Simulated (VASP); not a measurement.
**Which magnetic order does AlCr2C take?**

Is AlCr2C a ferromagnet or an antiferromagnet at this level? The start is a computed cell from the Materials Project.

Calculated with VASP 6.6.1; PBEsol, DFT+U (Cr d 2 eV), spin-polarised, from parallel moments; plane waves and PAW (Cr, Al, C), in the first sound run; inputs show where later runs differ.

This is a report of a sequence of runs, with most program output left out.

### 1. Set-up

It takes space group P6_3/mmc (No. 194, hexagonal). The conventional cell has a = 2.825 Å, b = 2.825 Å, c = 12.601 Å, α = 90.00°, β = 90.00°, γ = 120.00°. Nearest to Cr lie 3 C at 1.95 Å and 3 Al at 2.64 Å. Nearest to Al lie 6 Cr at 2.64 Å and 6 Al at 2.83 Å. C has 6 Cr at 1.95 Å nearest. Farther neighbours are not listed.

Structure file:

```cif
data_structure
_symmetry_space_group_name_H-M 'P6_3/mmc'
_symmetry_Int_Tables_number 194
_cell_length_a 2.8251
_cell_length_b 2.8251
_cell_length_c 12.6014
_cell_angle_alpha 90.000
_cell_angle_beta 90.000
_cell_angle_gamma 120.000
_cell_volume 87.10
loop_
_atom_site_label
_atom_site_type_symbol
_atom_site_symmetry_multiplicity
_atom_site_Wyckoff_symbol
_atom_site_fract_x
_atom_site_fract_y
_atom_site_fract_z
_atom_site_occupancy
Cr1 Cr 4 f 0.33333 0.66667 0.08506 1
Al1 Al 2 d 0.33333 0.66667 0.75000 1
C1 C 2 a 0.00000 0.00000 0.00000 1
```

### 2. Magnetic order, start order fm, signs ++++

Each run starts from other signs of the moments at the same geometry and cutoff; gentle mixing helps it keep them. Any wave vector in a name is a fraction of the reciprocal vectors of the first cell as typed.

The input, INCAR:

```
SYSTEM = AlCr2C
PREC = Normal
ENCUT = 480
EDIFF = 1E-06
NELM = 150
ISMEAR = 0
SIGMA = 0.05
LREAL = .FALSE.
ALGO = Normal
GGA = PS
NBANDS = 33
ISPIN = 2
MAGMOM = 3 3 3 3 0 0 0 0
LDAU = .TRUE.
LDAUTYPE = 2
LDAUL = 2 -1 -1
LDAUU = 2 0 0
LDAUJ = 0 0 0
LDAUPRINT = 1
LASPH = .TRUE.
LMAXMIX = 4
LORBIT = 11
LWAVE = .FALSE.
LCHARG = .TRUE.
AMIX = 0.2
BMIX = 1E-04
AMIX_MAG = 0.8
BMIX_MAG = 1E-04
```

The input, POSCAR:

```
AlCr2C
1.0
    2.8251010646      0.0000000000      0.0000000000
   -1.4125505323      2.4466092902      0.0000000000
    0.0000000000      0.0000000000     12.6013736800
Cr Al C
4 2 2
Direct
    0.3333333333      0.6666666667      0.0850588400
    0.6666666667      0.3333333333      0.5850588400
    0.6666666667      0.3333333333      0.9149411600
    0.3333333333      0.6666666667      0.4149411600
    0.3333333333      0.6666666667      0.7500000000
    0.6666666667      0.3333333333      0.2500000000
    0.0000000000      0.0000000000      0.0000000000
    0.0000000000      0.0000000000      0.5000000000
```

The input, KPOINTS:

```
Automatic mesh
0
Gamma
7 7 2
0 0 0
```

The projector-augmented-wave data sets are Cr, Al and C (PBE family, release 64).

Launch:

```console
$ mpirun -np 1 vasp_std
```

The job ended after 2.7 min (1 MPI rank of AMD EPYC 7R43, shared host; peak memory 0.16 GiB).

The magnetic state follows from one typed start and may not be the lowest. The k-mesh is coarse for a metal. A U on the itinerant d states of such a compound is hard to justify; it moves the bands at the Fermi level and favours large moments. The PAW data sets were made with PBE, which is usual practice but a small mismatch for other functionals. The data set Cr keeps the semicore shell frozen, which is cheaper and a little less accurate.

Numbers from this step:

```yaml
electronic_cycles: 31
electrons: 38
free_energy_toten: -60.3121 eV
energy_at_zero_smearing: -60.3066 eV
fermi_energy: 8.340 eV
moment_of_the_cell_from_the_last_line_of_the_log: 5.584 μB
labelled_metallic_from_the_levels_on_this_mesh: yes
```

Spin moment in the PAW sphere by atom:

```
atom  spin moment in the PAW sphere (μB)
 Cr1                                1.54
 Cr2                                1.54
 Cr3                                1.54
 Cr4                                1.54
 Al5                               -0.06
 Al6                               -0.06
  C7                               -0.16
  C8                               -0.16
```

Force by atom:

```
atom  x (eV/Å)  y (eV/Å)  z (eV/Å)   size
 Cr1     0.000     0.000     0.795  0.795
 Cr2     0.000     0.000     0.795  0.795
 Cr3     0.000     0.000    -0.795  0.795
 Cr4     0.000     0.000    -0.795  0.795
 Al5     0.000     0.000     0.000  0.000
 Al6     0.000     0.000     0.000  0.000
  C7     0.000     0.000     0.000  0.000
  C8     0.000     0.000     0.000  0.000
```

Spin density in the ac plane at fractional y = 0.333, with atoms of Cr and Al within 0.2 Å of it.

Values in e/Å³, 24 rows by 15 columns, each cell a mean:
```
0.0 0.0 0.0 0.0 0.0 0.0 0.1 0.1 0.3 0.4 0.5 0.4 0.3 0.1 0.1
0.1 0.0 0.0 0.0 0.0 0.1 0.2 0.5 0.8 1.2 1.3 1.2 0.8 0.5 0.2
0.1 0.0 0.0 0.0 0.0 0.1 0.2 0.4 0.7 1.0 1.1 1.0 0.7 0.4 0.2
0.0 0.0 0.0 0.0 0.0 0.0 0.0 0.1 0.2 0.2 0.3 0.2 0.2 0.1 0.0
0.0 0.0 0.0 0.0 0.0 0.0 0.0 0.0 0.0 0.0 0.0 0.0 0.0 0.0 0.0
0.0 0.0 0.0 0.0 0.0 0.0 0.0 0.0 0.0 0.0 0.0 0.0 0.0 0.0 0.0
0.0 0.0 0.0 0.0 0.0 0.0 0.0 0.0 0.0 0.0 0.0 0.0 0.0 0.0 0.0
0.0 0.0 0.0 0.0 0.0 0.0 0.0 0.0 0.1 0.1 0.1 0.1 0.1 0.0 0.0
0.0 0.0 0.0 0.0 0.0 0.0 0.1 0.2 0.3 0.5 0.5 0.5 0.3 0.2 0.1
0.1 0.0 0.0 0.0 0.0 0.1 0.2 0.5 0.8 1.2 1.4 1.2 0.8 0.5 0.2
0.0 0.0 0.0 0.0 0.0 0.0 0.1 0.3 0.6 0.9 1.1 0.9 0.6 0.3 0.1
0.0 0.0 0.0 0.0 0.0 0.0 0.0 0.1 0.1 0.2 0.2 0.2 0.1 0.1 0.0
0.0 0.0 0.0 0.0 0.0 0.0 0.0 0.0 0.0 0.0 0.0 0.0 0.0 0.0 0.0
0.1 0.1 0.1 0.1 0.1 0.1 0.0 0.0 0.0 0.0 0.0 0.0 0.0 0.0 0.0
0.1 0.1 0.1 0.1 0.1 0.1 0.0 0.0 0.0 0.0 0.0 0.0 0.0 0.0 0.0
0.0 0.0 0.0 0.0 0.0 0.0 0.0 0.0 0.0 0.0 0.0 0.0 0.0 0.0 0.0
0.0 0.0 0.0 0.0 0.0 0.0 0.0 0.0 0.0 0.0 0.0 0.0 0.0 0.0 0.0
0.0 0.0 0.0 0.0 0.0 0.0 0.0 0.0 0.0 0.0 0.0 0.0 0.0 0.0 0.0
0.0 0.0 0.0 0.0 0.0 0.0 0.0 0.0 0.0 0.0 0.0 0.0 0.0 0.0 0.0
0.0 0.0 0.0 0.0 0.0 0.0 0.0 0.0 0.0 0.0 0.0 0.0 0.0 0.0 0.0
0.0 0.0 0.1 0.1 0.0 0.0 0.0 0.0 0.0 0.0 0.0 0.0 0.0 0.0 0.0
0.1 0.1 0.1 0.1 0.1 0.1 0.0 0.0 0.0 0.0 0.0 0.0 0.0 0.0 0.0
0.0 0.1 0.1 0.1 0.1 0.0 0.0 0.0 0.0 0.0 0.0 0.0 0.0 0.0 0.0
0.0 0.0 0.0 0.0 0.0 0.0 0.0 0.0 0.0 0.0 0.0 0.0 0.0 0.0 0.0
```
Columns run along a (2.8 Å), rows up along c (12.6 Å). Atoms in or near the plane, at fractional coordinates: Cr at (0.67, 0.59), Cr at (0.67, 0.91), Al at (0.67, 0.25).

Valence density in the ac plane at fractional y = 0.333, with atoms of Cr and Al within 0.2 Å of it. It is the smooth field of the valence electrons, not physical close to the nuclei.

Ten steps, logarithmic in the rise over the least value, from '_' (0.0 e/Å³) to '@' (3.3 e/Å³), each cell a mean:
```
++********++++****######****++
++++++++++++**##%%@@@@@@%%##**
============**##%%@@@@@@%%##**
==============++++******++++==
==============================
==--------====================
====----======================
==============================
============++++**######**++++
++========++**##@@@@@@@@@@##**
++++++++++++**##%%@@@@@@%%##**
************++++++++**++++++++
++********++++==============++
++********++========--========
==++++++++====================
==============================
==============================
============----::______::----
==============----::::::----==
==============================
==============================
++++++++++++==================
++********++++==============++
************++++==========++++
```
Columns run along a (2.8 Å), rows up along c (12.6 Å). Atoms in or near the plane, at fractional coordinates: Cr at (0.67, 0.59), Cr at (0.67, 0.91), Al at (0.67, 0.25).

The largest moment at the end is 1.54 μB, and the moments of the cell sum to 5.58 μB.

### 3. Magnetic order, start order AFM 1, signs +--+

This step: PBEsol, DFT+U (Cr d 2 eV), spin-polarised, from moments of both signs; plane waves and PAW (Cr, Al, C) (VASP 6.6.1).

INCAR: that of step 2 with these lines changed.

```diff
@@ -12,3 +12,3 @@
 ISPIN = 2
-MAGMOM = 3 3 3 3 0 0 0 0
+MAGMOM = 3 -3 -3 3 0 0 0 0
 LDAU = .TRUE.
```

POSCAR is that of step 2.

KPOINTS is that of step 2.

Launch:

```console
$ mpirun -np 1 vasp_std
```

The job ended after 1.9 min (1 MPI rank; peak memory 0.16 GiB).

Numbers from this step:

```yaml
electronic_cycles: 20
free_energy_toten: -60.4588 eV
energy_at_zero_smearing: -60.4555 eV
fermi_energy: 8.133 eV
```

Spin moment in the PAW sphere by atom:

```
atom  spin moment in the PAW sphere (μB)
 Cr1                                1.19
 Cr2                               -1.19
 Cr3                               -1.19
 Cr4                                1.19
 Al5                                0.04
 Al6                               -0.04
  C7                                0.00
  C8                                0.00
```

Force by atom:

```
atom  x (eV/Å)  y (eV/Å)  z (eV/Å)   size
 Cr1     0.000     0.000     0.278  0.278
 Cr2     0.000     0.000     0.278  0.278
 Cr3     0.000     0.000    -0.278  0.278
 Cr4     0.000     0.000    -0.278  0.278
 Al5     0.000     0.000     0.000  0.000
 Al6     0.000     0.000     0.000  0.000
  C7     0.000     0.000     0.000  0.000
  C8     0.000     0.000     0.000  0.000
```

Spin density in the ac plane at fractional y = 0.333, with atoms of Cr and Al within 0.2 Å of it.

Ten even steps from '_' (-1.1 e/Å³) to '@' (0.1 e/Å³), each cell a mean:
```
%%%%@@@@%%%%%%%%##++++++##%%%%
%%%%%%%%%%%%##**--..__..--**##
%%%%%%%%%%%%%%**==::..::==**%%
%%@@@@@@@@%%%%%%##******##%%%%
@@@@@@@@@@@@%%%%%%%%%%%%%%%%%%
@@@@@@@@@@@@@@@@@@@@@@@@@@@@@@
@@@@@@@@@@@@@@@@@@@@@@@@@@@@@@
%%@@@@@@@@%%%%%%%%%%%%%%%%%%%%
%%%%@@@@%%%%%%##**++==++**%%%%
%%%%%%%%%%%%##**--..__..--**##
%%%%%%%%%%%%%%**==::..::==**%%
%%@@@@@@@@%%%%%%%%######%%%%%%
@@@@@@@@@@@@@@@@%%%%%%%%%%@@@@
@@@@@@@@@@@@@@@@@@@@@@@@@@@@@@
@@@@@@@@@@@@@@@@@@@@@@@@@@@@@@
@@@@@@@@@@@@@@@@%%%%%%%%%%@@@@
@@@@@@@@@@@@@@@@%%%%%%%%%%@@@@
%%%%%%%%%%%%%%%%@@@@@@@@@@%%%%
%%%%%%%%%%%%%%%%@@@@@@@@@@%%%%
@@@@@@@@@@@@@@@@%%%%%%%%%%@@@@
@@@@@@@@@@@@@@@@%%%%%%%%%%@@@@
@@@@@@@@@@@@@@@@@@@@@@@@@@@@@@
@@@@@@@@@@@@@@@@@@@@@@@@@@@@@@
@@@@@@@@@@@@@@%%%%%%%%%%%%%%@@
```
Columns run along a (2.8 Å), rows up along c (12.6 Å). Atoms in or near the plane, at fractional coordinates: Cr at (0.67, 0.59), Cr at (0.67, 0.91), Al at (0.67, 0.25).

Valence density in the ac plane at fractional y = 0.333, with atoms of Cr and Al within 0.2 Å of it. It is the smooth field of the valence electrons, not physical close to the nuclei.

Ten steps, logarithmic in the rise over the least value, from '_' (0.0 e/Å³) to '@' (3.2 e/Å³), each cell a mean:
```
++********++++****######****++
++++++++++++**##%%@@@@@@%%##**
============**##%%@@@@@@%%##**
==============++++******++++==
==============================
==--------====================
====----======================
==============================
============++++**######**++++
++========++**##@@@@@@@@@@##**
++++++++++++**##%%@@@@@@%%##**
************++++++++**++++++++
++********++++==============++
++********++========--========
==++++++++====================
==============================
====================--========
============----::______::----
==============----::::::----==
==============================
==============================
++++++++++++==================
++********++++======--======++
************++++==========++++
```
Columns run along a (2.8 Å), rows up along c (12.6 Å). Atoms in or near the plane, at fractional coordinates: Cr at (0.67, 0.59), Cr at (0.67, 0.91), Al at (0.67, 0.25).

The largest moment at the end is 1.19 μB, and the moments of the cell sum to 0.00 μB.

### 4. Magnetic order, start order AFM 2, signs +-+-

INCAR: that of step 3 with these lines changed.

```diff
@@ -12,3 +12,3 @@
 ISPIN = 2
-MAGMOM = 3 -3 -3 3 0 0 0 0
+MAGMOM = 3 -3 3 -3 0 0 0 0
 LDAU = .TRUE.
@@ -23,3 +23,3 @@
 LWAVE = .FALSE.
-LCHARG = .TRUE.
+LCHARG = .FALSE.
 AMIX = 0.2
```

POSCAR is that of step 3.

KPOINTS is that of step 3.

Launch:

```console
$ mpirun -np 1 vasp_std
```

Wall time 3.6 min (1 MPI rank); peak memory 0.17 GiB.

The largest moment at the end is 1.17 μB, and the moments of the cell sum to 0.00 μB.

### 5. Magnetic order, start order AFM 3, signs ++--

INCAR: that of step 4 with these lines changed.

```diff
@@ -12,3 +12,3 @@
 ISPIN = 2
-MAGMOM = 3 -3 3 -3 0 0 0 0
+MAGMOM = 3 3 -3 -3 0 0 0 0
 LDAU = .TRUE.
```

POSCAR is that of step 4.

KPOINTS is that of step 4.

Launch:

```console
$ mpirun -np 1 vasp_std
```

Run time: 2.4 min. Hardware: 1 MPI rank; peak memory 0.16 GiB.

The largest moment at the end is 0.73 μB, and the moments of the cell sum to 0.00 μB.

### 6. Side by side

Times are for 1 MPI rank of AMD EPYC 7R43, shared host. Results by setting:

```
no.  start order  energy at zero smearing less the lowest (eV)  moment of the cell, from the last line of the log (μB)     time  memory (GiB)
  1           fm                                        0.1490                                                   5.584  2.7 min          0.16
  2        afm 1                                             0                                                       0  1.9 min          0.16
  3        afm 2                                        0.4031                                                       0  3.6 min          0.17
  4        afm 3                                        0.1352                                                       0  2.4 min          0.16
```

### 7. No spin polarisation

This step: PBEsol, DFT+U (Cr d 2 eV), no spin polarisation; plane waves and PAW (Cr, Al, C) (VASP 6.6.1).

A run without spin shows what magnetism as such gains.

INCAR: that of step 5 with these lines changed.

```diff
@@ -10,5 +10,3 @@
 GGA = PS
-NBANDS = 33
-ISPIN = 2
-MAGMOM = 3 3 -3 -3 0 0 0 0
+NBANDS = 27
 LDAU = .TRUE.
```

POSCAR is that of step 5.

KPOINTS is that of step 5.

Launch:

```console
$ mpirun -np 1 vasp_std
```

It took 48 s on 1 MPI rank; peak memory 0.13 GiB.

This run has no spin polarisation, so a moment on Cr, if there is one, isn't seen. A U on the itinerant d states of such a compound is hard to justify; it moves the bands at the Fermi level.

Numbers from this step:

| Quantity | Value |
| --- | --- |
| electronic cycles | 19 |
| free energy (TOTEN) | -60.2842 eV |
| energy at zero smearing | -60.2780 eV |
| Fermi energy | 8.390 eV |

Force by atom:

```
atom  x (eV/Å)  y (eV/Å)  z (eV/Å)    size
 Cr1    0.0000    0.0000   -0.0704  0.0704
 Cr2    0.0000    0.0000   -0.0704  0.0704
 Cr3    0.0000    0.0000    0.0704  0.0704
 Cr4    0.0000    0.0000    0.0704  0.0704
 Al5    0.0000    0.0000    0.0000  0.0000
 Al6    0.0000    0.0000    0.0000  0.0000
  C7    0.0000    0.0000    0.0000  0.0000
  C8    0.0000    0.0000    0.0000  0.0000
```

Energy at zero smearing: -60.27799 eV.

### 8. Summary

This step: collinear magnetic orders, PBEsol, DFT+U (Cr d 2 eV); plane waves and PAW (VASP 6.6.1).

Derived from the runs above.

Numbers from this step:

- mean moment in the lowest run: 1.193 μB

Orders, by row:

```
order  signs  energy above the lowest (meV/magnetic atom)  total moment (μB)  mean moment on carriers (μB)  gap on the mesh (eV)  signs at the end, of the atoms given a moment
   fm   ++++                                        37.25              5.584                         1.538                     0                                           ++++
afm 1   +--+                                            0                  0                         1.193                     0                                           +--+
afm 2   +-+-                                        100.8                  0                         1.167                     0                                           +-+-
afm 3   ++--                                         33.8                  0                         0.729                     0                                           ++--
   nm                                               44.39                  0                             0                     0                                              -
```

### 9. The run again, with other electronic settings

This step: PBEsol, DFT+U (Cr d 2 eV), spin-polarised, from parallel moments; plane waves and PAW (Cr, Al, C) (VASP 6.6.1).

The run is repeated with the same physical settings; only the threshold, bands or mixing listed below differ.

The input, INCAR:

```
SYSTEM = AlCr2C
PREC = Normal
ENCUT = 480
EDIFF = 1E-05
NELM = 120
ISMEAR = 0
SIGMA = 0.05
LREAL = .FALSE.
ALGO = Normal
GGA = PS
NBANDS = 38
ISPIN = 2
MAGMOM = 3 3 3 3 0 0 0 0
LDAU = .TRUE.
LDAUTYPE = 2
LDAUL = 2 -1 -1
LDAUU = 2 0 0
LDAUJ = 0 0 0
LDAUPRINT = 1
LASPH = .TRUE.
LMAXMIX = 4
LORBIT = 11
LWAVE = .FALSE.
LCHARG = .FALSE.
```

POSCAR is that of step 7.

KPOINTS is that of step 7.

Launch:

```console
$ mpirun -np 1 vasp_std
```

Wall time 4.1 min (1 MPI rank); peak memory 0.17 GiB.

This step gave:

```yaml
electronic_cycles: 40
free_energy_toten: -60.3111 eV
energy_at_zero_smearing: -60.3066 eV
fermi_energy: 8.290 eV
moment_of_the_cell_from_the_last_line_of_the_log: 6.469 μB
```

Spin moment in the PAW sphere by atom:

```
atom  spin moment in the PAW sphere (μB)
 Cr1                                1.77
 Cr2                                1.77
 Cr3                                1.77
 Cr4                                1.77
 Al5                               -0.06
 Al6                               -0.06
  C7                               -0.18
  C8                               -0.18
```

Force by atom:

```
atom  x (eV/Å)  y (eV/Å)  z (eV/Å)   size
 Cr1     0.000     0.000     0.954  0.954
 Cr2     0.000     0.000     0.954  0.954
 Cr3     0.000     0.000    -0.954  0.954
 Cr4     0.000     0.000    -0.954  0.954
 Al5     0.000     0.000     0.000  0.000
 Al6     0.000     0.000     0.000  0.000
  C7     0.000     0.000     0.000  0.000
  C8     0.000     0.000     0.000  0.000
```

The settings drawn for this run equal those of the run that it repeats.

Against the run that it repeats, EDIFF, NBANDS and AMIX also differ.

Side by side:

```
                                              quantity  this run  the run it repeats  difference
                          energy at zero smearing (eV)   -60.307             -60.307     -6.9e-5
                              free energy (TOTEN) (eV)   -60.311             -60.312     0.00100
                                     Fermi energy (eV)    8.2905              8.3396     -0.0491
moment of the cell, from the last line of the log (μB)    6.4688              5.5837       0.885
                                     electronic cycles        40                  31           9
```

The two runs differ clearly in the moment of the cell, from the last line of the log: 6.47 μB against 5.58 μB.

The energy stays within 0.1 meV an atom.

### 10. Outcome

```json
{"mean moment in the lowest run": "1.19 μB"}
```

What this shows: The lowest run started as afm 1 and holds 1.19 μB on average over the atoms that were given a moment; the next state, from afm 3, lies 33.8 meV a magnetic atom higher. The runs hold very different moments, so the differences mix spin states with orders. It ends with the signs +--+ and a net moment of 0.00 μB a cell: opposed moments that cancel. The cell was not relaxed for each state; the pressures of the magnetic ones run from 0.7 to 7.7 GPa, which can move the order. On this k mesh the moments and energy differences of a metal are not converged, and no denser mesh was tried, so the order found is tentative. No other collinear orders were tried, and their comparison leaves spin-orbit coupling out.

[Lines on the potential files, build, host, timing and source positions are cut from VASP's logs without a mark.]

[Logs are printed without paths, hosts, clocks, repeated set-up lines and the standing remarks that a program may print on its own settings, such as how far it seeks lower states.]

[Hosts, paths, dates, database ids (printed as entryN), source tags and the programs' standing remarks are cut or masked in the printed files.]

[In band tables of VASP the shares of atoms and orbitals are scaled to a sum of 1 inside the atoms' spheres.]

[Runs that stopped without an error message from VASP are left out.]
